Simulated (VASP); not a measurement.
# Interstitial N in a supercell of InRh, part 2 of 2

Aim: the formation energy and local structure of interstitial N in InRh. The start is a cell from a database of measured crystal structures.

VASP 6.6.1, plane waves and PAW; the level of theory is named at each step.

So far. Step 6 (Reference Rh): The run ended after 4 ionic steps, 0.005 eV below its first step, once forces and stress met EDIFFG = -0.02. Step 6 (Reference Rh): Energy at zero smearing: -8.16195 eV.

**7. Relaxing the defect (continued)**

Valence density in the ac plane at fractional y = 0.063, through the centre, with atoms of In and Rh and N within 0.45 Å of it. It is the smooth field of the valence electrons, not physical close to the nuclei.

Ten even steps from '_' (0.0 e/Å³) to '@' (2.6 e/Å³), each cell a mean:
```
--------::________..--##@@**--..__________..::==++
::--++%%**::________..==****--..____________..::--
....==%%%%==..________..::--::..________________..
____..--++==..____________....____________________
______..::::..____________________________________
__________________________________________________
__________________________________________________
__________________________________________________
__________________________________________________
..________________..::::..________________........
::..____________..::==++==::..____________..--====
**--..____________::++%%%%==..____________..--##%%
@@++..____________..--##@@##--..____________::++@@
**==::______________..--**++--..____________..::++
--::..________________..::::::..________________..
......____________________....____________________
__________________________________________________
__________________________________________________
__________________________________________________
__________________________________________________
__________________________________________________
__________________........______________..........
..______________..::====--..____________..::--==::
::......__________::++%%%%==..____________..==++++
```
Columns run along a (9.0 Å), rows up along c (9.0 Å). Atoms in or near the plane, at fractional coordinates: In at (0.13, 0.13), In at (0.62, 0.13), Rh at (0.50, 0.51), N at (0.13, 0.88).

The run ended after 28 ionic steps, 4.846 eV below its first step, once the forces on the free atoms met EDIFFG = -0.03.

After the relaxation N has moved 0.76 Å from its start, and its nearest atoms are 2 Rh at 1.96 Å.

**8. Putting the energies together**

This step: point defect, PBEsol; plane waves and PAW (VASP 6.6.1).

Derived from the runs above.

Numbers from this step:

* formation energy of the neutral defect: 2.763 eV
* host formation enthalpy: -0.4327 eV/atom

Formation energy:

```csv
formation energy (eV),largest move (Å)
2.763,0.7594
```

The formation energy is the energy of the relaxed defect cell less that of the perfect cell, with each removed atom booked to its reference and each added atom taken from it.

References, in eV an atom: N -8.508 (N2 molecule), In -2.972 (crystal I4/mmm) and Rh -8.162 (crystal Fm-3m). They were run at the supercell's cutoff and functional, without U, and count both elements from their own phases.

**9. Defect, other settings**

This step: PBEsol, no spin polarisation; plane waves and PAW (In, Rh, N) (VASP 6.6.1).

The run is repeated with some settings moved, to see what they change.

Contents of INCAR:

```
SYSTEM = In16Rh16N
PREC = Normal
ENCUT = 400
EDIFF = 1E-05
NELM = 120
ISMEAR = 1
SIGMA = 0.2
LREAL = Auto
ALGO = Fast
GGA = PS
LORBIT = 11
LWAVE = .FALSE.
LCHARG = .FALSE.
KPAR = 4
ISYM = 0
```

Contents of POSCAR:

```
In16Rh16N
1.0
    0.0000000000      6.3835207080      6.3835207080
    6.3835207080      0.0000000000      6.3835207080
    6.3835207080      6.3835207080      0.0000000000
In Rh N
16 16 1
Direct
    0.1274382221      0.1225617779      0.1326404536
    0.6173482214      0.1223933784      0.1322002512
    0.1262671745      0.6151305013      0.1311423388
    0.1264046543      0.1235953457      0.6220405274
    0.3822002512      0.3780581490      0.3673482214
    0.6272187000      0.6227813000      0.1283916706
    0.6348694987      0.1237328255      0.6225400146
    0.8750413834      0.3749586166      0.3767272355
    0.1276066216      0.6326517786      0.6219418510
    0.3783916706      0.8716083294      0.3772187000
    0.3811423388      0.3774599854      0.8762671745
    0.6267272355      0.6232727645      0.6250413834
    0.8725400146      0.8688576612      0.3848694987
    0.8720405274      0.3779594726      0.8764046543
    0.3826404536      0.8673595464      0.8774382221
    0.8719418510      0.8677997488      0.8776066216
    0.9718434975      0.9705658976      0.0294341024
    0.4998410278      0.0001278526      0.9998721474
    0.0056089119      0.4948504303      0.9982962586
    0.0021550767      0.9997814206      0.5013463358
    0.2502185794      0.2478449233      0.2532828331
    0.5032828331      0.4986536642      0.0002185794
    0.4987556008      0.0017037414      0.5051495697
    0.7551495697      0.2443910881      0.2487556008
    0.0054607644      0.4958491242      0.5041508758
    0.2498721474      0.7501589722      0.2498410278
    0.2794341024      0.2781565025      0.7218434975
    0.5069661811      0.5027187390      0.4972812610
    0.7472812610      0.7430338189      0.2569661811
    0.7541508758      0.2445392356      0.7554607644
    0.2482962586      0.7512443992      0.7556089119
    0.7513463358      0.7467171669      0.7521550767
    0.1280181579      0.1219818421      0.8780181579
```

Contents of KPOINTS:

```
Automatic mesh
0
Monkhorst-Pack
2 2 2
0 0 0
```

The projector-augmented-wave data sets are In, Rh and N (PBE family, release 64).

Started as:

```console
$ mpirun -np 4 vasp_std
```

Wall time 5.6 min (4 MPI ranks of AMD EPYC 7R43, shared host); peak memory 2.4 GiB; 22 min of CPU time.

Settings moved on purpose: k = [2, 2, 2]. The run ended without an error; the comparison shows what it cost.

This is a single point on the relaxed geometry, 4.8 meV an atom from the last step of the relaxation.

**10. Summary of results**

- formation energy at charge 0: 2.763 eV
- host formation enthalpy: -0.433 eV/atom

Interstitial N costs 2.76 eV at the one site run, which need not be the lowest, with every exchanged atom at the energy of its element. After the relaxation N has moved 0.76 Å from its start, and its nearest atoms are 2 Rh at 1.96 Å. With metallic smearing the value can move by tenths of an eV with the k mesh. The supercell of 32 atoms is small, so interactions between images remain.

[Lines on the potential files, build, host, timing and source positions are cut from VASP's logs without a mark.]

[Logs are printed without paths, hosts, clocks, repeated set-up lines and the standing remarks that a program may print on its own settings, such as how far it seeks lower states.]

[Hosts, paths, dates, database ids (printed as entryN), source tags and the programs' standing remarks are cut or masked in the printed files.]

[Runs that stopped without an error message from VASP are left out.]

[In band tables of VASP the shares of atoms and orbitals are scaled to a sum of 1 inside the atoms' spheres.]
